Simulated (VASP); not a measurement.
# SnO (Romarchite) with LDA: from relaxation to properties, part 3 of 3

Aim: relax SnO (Romarchite), then compute properties on the relaxed cell. The start is a cell from a database of measured crystal structures.

VASP 6.6.1; LDA; plane waves and PAW (Sn_d, O).

So far. Step 4 (Density, ELF and potential (LDA)): In this run the pressure is 0.01 GPa, small enough to go on. Step 5 (Band structure (LDA)): There is no gap at this level. The relaxed cell has a = 3.772, c = 4.652 Å (conventional setting).

**6. Total and projected DOS (LDA)**

A density of states needs more k-points than a total energy; ISMEAR = -5 takes tetrahedra, and LORBIT projects the states on the PAW spheres. The mesh is finer than in the run before.

File INCAR:

```
SYSTEM = SnO
PREC = Accurate
ENCUT = 520
EDIFF = 1E-06
NELM = 100
ISMEAR = -5
SIGMA = 0.05
LREAL = .FALSE.
ALGO = Normal
GGA = CA
NBANDS = 34
LORBIT = 11
LWAVE = .FALSE.
LCHARG = .FALSE.
KPAR = 4
NEDOS = 2001
```

File POSCAR:

```
SnO
1.0
    3.7724746816      0.0000000000      0.0000000000
    0.0000000000      3.7724746816      0.0000000000
    0.0000000000      0.0000000000      4.6524693012
Sn O
2 2
Direct
    0.5000000000      0.0000000000      0.2465354124
    0.0000000000      0.5000000000      0.7534645876
    0.0000000000      0.0000000000      0.0000000000
    0.5000000000      0.5000000000      0.0000000000
```

File KPOINTS:

```
Automatic mesh
0
Gamma
8 8 6
0 0 0
```

The projector-augmented-wave data sets are Sn_d and O (LDA family, release 64).

On the command line:

```sh
> mpirun -np 4 vasp_std
```

The log of the run:

```text
[... set-up lines as in an earlier step ...]
 entering main loop
       N       E                     dE             d eps       ncg     rms          rms(c)
DAV:   1     0.410759821674E+03    0.41076E+03   -0.18651E+04  4552   0.184E+03
DAV:   2     0.348396802054E+02   -0.37592E+03   -0.35182E+03  4136   0.495E+02
DAV:   3    -0.266357049954E+02   -0.61475E+02   -0.60282E+02  4650   0.156E+02
DAV:   4    -0.292084587000E+02   -0.25728E+01   -0.25671E+01  4852   0.347E+01
DAV:   5    -0.292696614915E+02   -0.61203E-01   -0.61193E-01  5260   0.565E+00    0.114E+01
DAV:   6    -0.258445262892E+02    0.34251E+01   -0.12204E+01  6536   0.371E+01    0.499E+00
DAV:   7    -0.257849089783E+02    0.59617E-01   -0.17716E+00  4898   0.713E+00    0.241E+00
DAV:   8    -0.257414595369E+02    0.43449E-01   -0.26317E-01  4674   0.282E+00    0.722E-01
DAV:   9    -0.257313876680E+02    0.10072E-01   -0.25393E-02  6730   0.160E+00    0.207E-01
DAV:  10    -0.257317505957E+02   -0.36293E-03   -0.38835E-03  5838   0.510E-01    0.983E-02
DAV:  11    -0.257316152993E+02    0.13530E-03   -0.71299E-04  6420   0.241E-01    0.130E-02
DAV:  12    -0.257316264135E+02   -0.11114E-04   -0.11456E-04  4396   0.519E-02    0.131E-02
DAV:  13    -0.257316278164E+02   -0.14028E-05   -0.34565E-06  4802   0.129E-02    0.267E-03
DAV:  14    -0.257316266890E+02    0.11274E-05   -0.42022E-07  2302   0.776E-03    0.727E-04
DAV:  15    -0.257316261777E+02    0.51124E-06   -0.22057E-07  2234   0.304E-03
   1 F= -.25731626E+02 E0= -.25731626E+02  d E =0.000000E+00
 -----------------------------------------------------------------------------
|                                                                             |
|           W    W    AA    RRRRR   N    N  II  N    N   GGGG   !!!           |
|           W    W   A  A   R    R  NN   N  II  NN   N  G    G  !!!           |
|           W    W  A    A  R    R  N N  N  II  N N  N  G       !!!           |
|           W WW W  AAAAAA  RRRRR   N  N N  II  N  N N  G  GGG   !            |
|           WW  WW  A    A  R   R   N   NN  II  N   NN  G    G                |
|           W    W  A    A  R    R  N    N  II  N    N   GGGG   !!!           |
|                                                                             |
|     Tetrahedron method does not include variations of the Fermi             |
|     occupations, so forces and stress will be inaccurate. We suggest        |
|     using a different smearing scheme ISMEAR = 1 or 2 for metals in         |
|     relaxations.                                                            |
|                                                                             |
 -----------------------------------------------------------------------------
```

Run time: 34 s. Hardware: 4 MPI ranks of AMD EPYC 7R43, shared host; peak memory 0.76 GiB.

From OUTCAR (step 6):

```text
   k-points           NKPTS =     60   k-points in BZ     NKDIM =     60   number of bands    NBANDS=     34

   NELECT =      40.0000    total number of electrons

 E-fermi :   7.5576

 k-point     1 :       0.0000    0.0000    0.0000
  band No.  band energies     occupation
    ...
     16       1.0123      2.00000
     17       3.9485      2.00000
     18       4.2611      2.00000
     19       4.2611      2.00000
     20       7.5582      1.77499
     21       9.8459      0.00000
     22      12.0610      0.00000
     23      12.0610      0.00000
     24      12.2355      0.00000
     25      13.4242      0.00000
    ...

  Total       -0.0164812     -0.0164812     -0.0184223      0.0000000     -0.0000000      0.0000000
  in kB       -0.3988071     -0.3988071     -0.4457772      0.0000000     -0.0000000      0.0000000
  external PRESSURE =      -0.4144638 kB  Pullay stress =       0.0000000 kB

 POSITION                                       TOTAL-FORCE (eV/Angst)
 -----------------------------------------------------------------------------------
      1.88624      0.00000      1.14700         0.000000      0.000000      0.000863
      0.00000      1.88624      3.50547         0.000000      0.000000     -0.000863
      0.00000      0.00000      0.00000         0.000000     -0.000000      0.000000
      1.88624      1.88624      0.00000         0.000000      0.000000      0.000000
 -----------------------------------------------------------------------------------
    total drift:                                0.000000      0.000000     -0.000000

  FREE ENERGIE OF THE ION-ELECTRON SYSTEM (eV)
  ---------------------------------------------------
  free  energy   TOTEN  =       -25.7316261777 eV

  energy  without entropy=      -25.7316261777  energy(sigma->0) =      -25.73162618

[... 7 parts as in an earlier step ...]

[... 9 further parts left out ...]
```

With tetrahedra the forces and stress of a metal are not exact derivatives of the energy.

This step gave:

```
SCF cycles             : 15
irreducible k-points   : 60
Fermi energy           : 7.558 eV
pressure               : -0.04145 GPa
DOS at the Fermi level : 0.1507 states/eV/cell
```

The density of states has structure finer than the step of the table below, so its rows give means over 0.5 eV, whole bins alone (the curve runs from -12.0 to 6.98 eV). Peaks (eV: height): total -6.15: 3.73, -5.48: 3.38, -2.87: 2.92, 6.44: 3.91; O p -6.15: 1.69, -5.48: 1.66, -3.27: 1.71, -2.87: 1.69; Sn p -6.15: 0.500, 2.56: 0.596, 5.10: 0.994, 6.44: 1.74; Sn s -8.96: 0.978, -6.15: 0.220, -2.27: 0.440, 3.29: 0.302; O s -6.95: 0.0679, 2.02: 0.0837, 5.10: 0.0593, 6.44: 0.0688.

States under -12.0 eV and over 7.0 eV are left out. Table of density of states by energy, zero at the Fermi level; means over each step; values in states/eV/cell:

```csv
energy (eV),total,O p,Sn p,Sn s,O s
-10.0,0,0,0,0,0
-9.5,0.308,0.0713,0.00694,0.125,0.00112
-9.0,2.13,0.561,0.0513,0.849,0.0191
-8.5,1.92,0.516,0.0427,0.769,0.0396
-8.0,1.24,0.338,0.0322,0.472,0.0474
-7.5,0.888,0.241,0.0406,0.296,0.0480
-7.0,1.23,0.378,0.128,0.248,0.0514
-6.5,1.72,0.741,0.253,0.0924,0.0204
-6.0,2.80,1.27,0.391,0.135,0.0331
-5.5,2.83,1.37,0.370,0.111,0.0352
-5.0,1.37,0.718,0.152,0.0484,0.0212
-4.5,2.15,1.22,0.209,0.0289,0.0215
-4.0,2.25,1.29,0.211,0.0451,0.0183
-3.5,2.24,1.35,0.190,0.0570,0.0147
-3.0,2.60,1.54,0.199,0.124,0.0113
-2.5,2.34,0.861,0.318,0.384,0.00577
-2.0,1.65,0.503,0.251,0.337,0.00460
-1.5,1.07,0.300,0.142,0.291,0.00952
-1.0,0.602,0.172,0.0697,0.179,0.00637
-0.5,0.401,0.120,0.0331,0.136,0.00341
0.0,0.169,0.0475,0.0106,0.0605,0.00181
0.5,0.150,0.0101,0.0430,0.00598,0.00696
1.0,0.288,0.0272,0.0779,0.0151,0.0112
1.5,0.944,0.103,0.258,0.0552,0.0445
2.0,1.84,0.273,0.452,0.156,0.0776
2.5,2.27,0.356,0.562,0.262,0.0687
3.0,2.11,0.337,0.549,0.271,0.0360
3.5,1.52,0.258,0.394,0.201,0.0256
4.0,1.20,0.211,0.333,0.0949,0.0256
4.5,1.61,0.262,0.428,0.119,0.0296
5.0,2.22,0.274,0.778,0.111,0.0473
5.5,1.50,0.150,0.643,0.0320,0.0246
6.0,1.23,0.169,0.488,0.0268,0.0182
6.5,3.06,0.452,1.33,0.0346,0.0485
```

The finer mesh and the other smearing move the Fermi level by -0.12 eV from the 5×5×4 run, one measure of the sampling error in the zero of the bands above. Of the states within 0.3 eV of the Fermi level, the largest shares in the PAW spheres are Sn s 35 %, O p 28 % and Sn p 7 %. The rest lies in smaller channels or between the spheres.

**7. Independent-particle dielectric function (LDA)**

LOPTICS sums transitions from filled to empty bands. NBANDS is raised for it.

File INCAR:

```
SYSTEM = SnO
PREC = Accurate
ENCUT = 520
EDIFF = 1E-06
NELM = 100
ISMEAR = 0
SIGMA = 0.05
LREAL = .FALSE.
ALGO = Normal
GGA = CA
NBANDS = 52
LORBIT = 11
LWAVE = .FALSE.
LCHARG = .FALSE.
KPAR = 4
LOPTICS = .TRUE.
NEDOS = 1500
CSHIFT = 0.1
```

POSCAR is that of step 6.

KPOINTS is that of step 6.

On the command line:

```sh
> mpirun -np 4 vasp_std
```

The log of the run:

```text
[... set-up lines as in an earlier step ...]
 entering main loop
       N       E                     dE             d eps       ncg     rms          rms(c)
DAV:   1     0.418859574819E+03    0.41886E+03   -0.15973E+04  8124   0.120E+03
DAV:   2     0.404525172416E+02   -0.37841E+03   -0.33778E+03  6264   0.390E+02
DAV:   3    -0.264327317834E+02   -0.66885E+02   -0.65430E+02  6960   0.111E+02
DAV:   4    -0.292197456522E+02   -0.27870E+01   -0.27818E+01  7400   0.242E+01
DAV:   5    -0.292705439075E+02   -0.50798E-01   -0.50789E-01  7948   0.335E+00    0.114E+01
DAV:   6    -0.258960925901E+02    0.33745E+01   -0.82882E+00  9852   0.243E+01    0.488E+00
DAV:   7    -0.257873116766E+02    0.10878E+00   -0.13415E+00  7628   0.474E+00    0.237E+00
DAV:   8    -0.257372978377E+02    0.50014E-01   -0.19714E-01  6988   0.177E+00    0.560E-01
DAV:   9    -0.257329785381E+02    0.43193E-02   -0.99120E-03  9256   0.662E-01    0.210E-01
DAV:  10    -0.257331599359E+02   -0.18140E-03   -0.17275E-03  8328   0.244E-01    0.617E-02
DAV:  11    -0.257330967177E+02    0.63218E-04   -0.23773E-04  9748   0.109E-01    0.118E-02
DAV:  12    -0.257330988592E+02   -0.21416E-05   -0.35143E-05  7620   0.255E-02    0.601E-03
DAV:  13    -0.257330988840E+02   -0.24749E-07   -0.21728E-06  7068   0.749E-03
   1 F= -.25733099E+02 E0= -.25732865E+02  d E =-.467999E-03
 optical routines
 imaginary and real dielectric function
 recalculating local potential from charge density
 direction            1
 direction            2
 direction            3
```

It took 46 s on 4 MPI ranks; peak memory 1.6 GiB.

Parts of OUTCAR (step 7):

```text
   k-points           NKPTS =     60   k-points in BZ     NKDIM =     60   number of bands    NBANDS=     52

   NELECT =      40.0000    total number of electrons

 E-fermi :   7.5797

 k-point     1 :       0.0000    0.0000    0.0000
  band No.  band energies     occupation
    ...
     16       1.0071      2.00000
     17       3.9426      2.00000
     18       4.2550      2.00000
     19       4.2550      2.00000
     20       7.5546      1.52355
     21       9.8418      0.00000
     22      12.0615      0.00000
     23      12.0615      0.00000
     24      12.2326      0.00000
     25      13.4231      0.00000
    ...

  Total       -0.0712137     -0.0712137     -0.0046803      0.0000000     -0.0000000      0.0000000
  in kB       -1.7232102     -1.7232102     -0.1132519      0.0000000     -0.0000000      0.0000000
  external PRESSURE =      -1.1865574 kB  Pullay stress =       0.0000000 kB

 POSITION                                       TOTAL-FORCE (eV/Angst)
 -----------------------------------------------------------------------------------
      1.88624      0.00000      1.14700         0.000000     -0.000000      0.030209
      0.00000      1.88624      3.50547        -0.000000     -0.000000     -0.030209
      0.00000      0.00000      0.00000        -0.000000      0.000000      0.000000
      1.88624      1.88624      0.00000        -0.000000     -0.000000      0.000000
 -----------------------------------------------------------------------------------
    total drift:                                0.000000      0.000000     -0.000000

  FREE ENERGIE OF THE ION-ELECTRON SYSTEM (eV)
  ---------------------------------------------------
  free  energy   TOTEN  =       -25.7330988840 eV

  energy  without entropy=      -25.7326308852  energy(sigma->0) =      -25.73286488

 plasma frequency squared (from intraband transitions) (eV^2)
  --------------------------------------------------------------------------------------
       0.195       0.000       0.000
       0.000       0.195       0.000
       0.000       0.000       0.000

[... 8 parts as in an earlier step ...]

[... 8 further parts left out ...]
```

These are independent-particle spectra without excitons or local fields, and fine structure depends on the mesh and on CSHIFT. The intraband (Drude) part is not in this spectrum.

This step gave:

- SCF cycles: 13
- bands: 52
- energy at zero smearing: -25.73 eV
- Fermi energy: 7.580 eV
- pressure: -0.1187 GPa

The imaginary dielectric function by photon energy; read off at these points:

```csv
photon energy (eV),xx,zz
0.00,0,0
0.50,0.0763,0.0391
1.00,0.190,0.0929
1.50,0.483,0.208
2.00,4.24,1.27
2.50,8.59,4.58
3.00,19.6,4.33
3.50,6.48,4.72
4.00,11.6,10.6
4.50,11.0,11.0
4.91,8.64,14.3
5.00,7.87,10.9
5.50,4.83,5.93
6.00,4.04,5.23
6.50,3.47,5.72
6.81,3.89,7.05
7.00,3.52,5.79
7.50,3.89,4.53
8.00,3.75,2.22
8.50,4.39,3.08
9.00,3.48,2.07
9.50,2.57,2.56
10.00,2.65,1.85
10.50,2.65,2.56
11.00,2.09,2.20
11.50,1.92,2.86
12.00,1.34,1.74
12.50,1.06,1.49
13.00,1.14,1.23
13.50,0.876,0.800
14.00,0.944,0.712
14.50,0.736,0.789
15.00,1.05,1.06
15.50,1.72,1.10
16.00,1.63,0.757
16.50,1.01,0.777
17.00,0.844,0.668
17.50,0.936,0.697
18.00,0.809,0.507
18.50,0.631,0.479
19.00,0.646,0.480
19.50,0.618,0.391
20.00,0.536,0.541
20.50,0.485,0.514
21.00,0.517,0.678
21.50,0.451,0.617
22.00,0.405,0.512
22.50,0.304,0.382
23.00,0.401,0.485
23.50,0.401,0.585
24.00,0.365,0.446
24.50,0.400,0.502
```

Table of real dielectric function by photon energy:

```csv
photon energy (eV),xx,zz
0,9.70,7.51
1,10.5,7.92
2,14.1,9.85
3,8.64,9.00
4,5.08,7.16
5,-1.56,-3.46
6,-1.46,-0.858
7,0.155,-0.487
8,0.674,-0.198
9,-0.836,-0.194
10,-0.303,0.217
11,-0.563,0.433
12,-0.553,-0.798
13,-0.265,-0.655
14,0.178,0.0227
15,0.714,0.0652
16,-0.213,0.184
17,-0.112,0.105
18,0.124,0.264
19,0.224,0.458
20,0.264,0.663
21,0.406,0.643
22,0.442,0.550
23,0.555,0.751
24,0.517,0.651
```

**8. Outcome**

```json
{
 "relaxed volume": "16.55 Å³/atom",
 "relaxed conventional cell a, b, c": "3.772, 3.772, 4.652 Å",
 "space group after relaxing, within 0.02 Å": "P4/nmm (No. 129)",
 "band gap": "none, a metal",
 "DOS at the Fermi level": "0.151 states/eV/cell"
}
```

**Reading.** With LDA, SnO (Romarchite) relaxes to 16.55 Å³/atom in space group P4/nmm (held by the symmetry of the run) and comes out as a metal. Against the listed cell the volume lies -5.2 % (a -0.7 %, c -3.9 %). Band structure (LDA): Of the bands kept, 2 cross the Fermi level on this path. Spin-orbit coupling is left out, and with elements this heavy it would split and shift bands near the Fermi level. No search among competing phases was made, and a listed structure need not be the one stable at ambient conditions. All values are for a static lattice at zero temperature.

[Lines on the potential files, build, host, timing and source positions are cut from VASP's logs without a mark.]

[Logs are printed without paths, hosts, clocks, repeated set-up lines and the standing remarks that a program may print on its own settings, such as how far it seeks lower states.]

[Hosts, paths, dates, database ids (printed as entryN), source tags and the programs' standing remarks are cut or masked in the printed files.]

[A measured line is paired with the nearest computed mode of its activity, which favours agreement.]

[In band tables of VASP the shares of atoms and orbitals are scaled to a sum of 1 inside the atoms' spheres.]
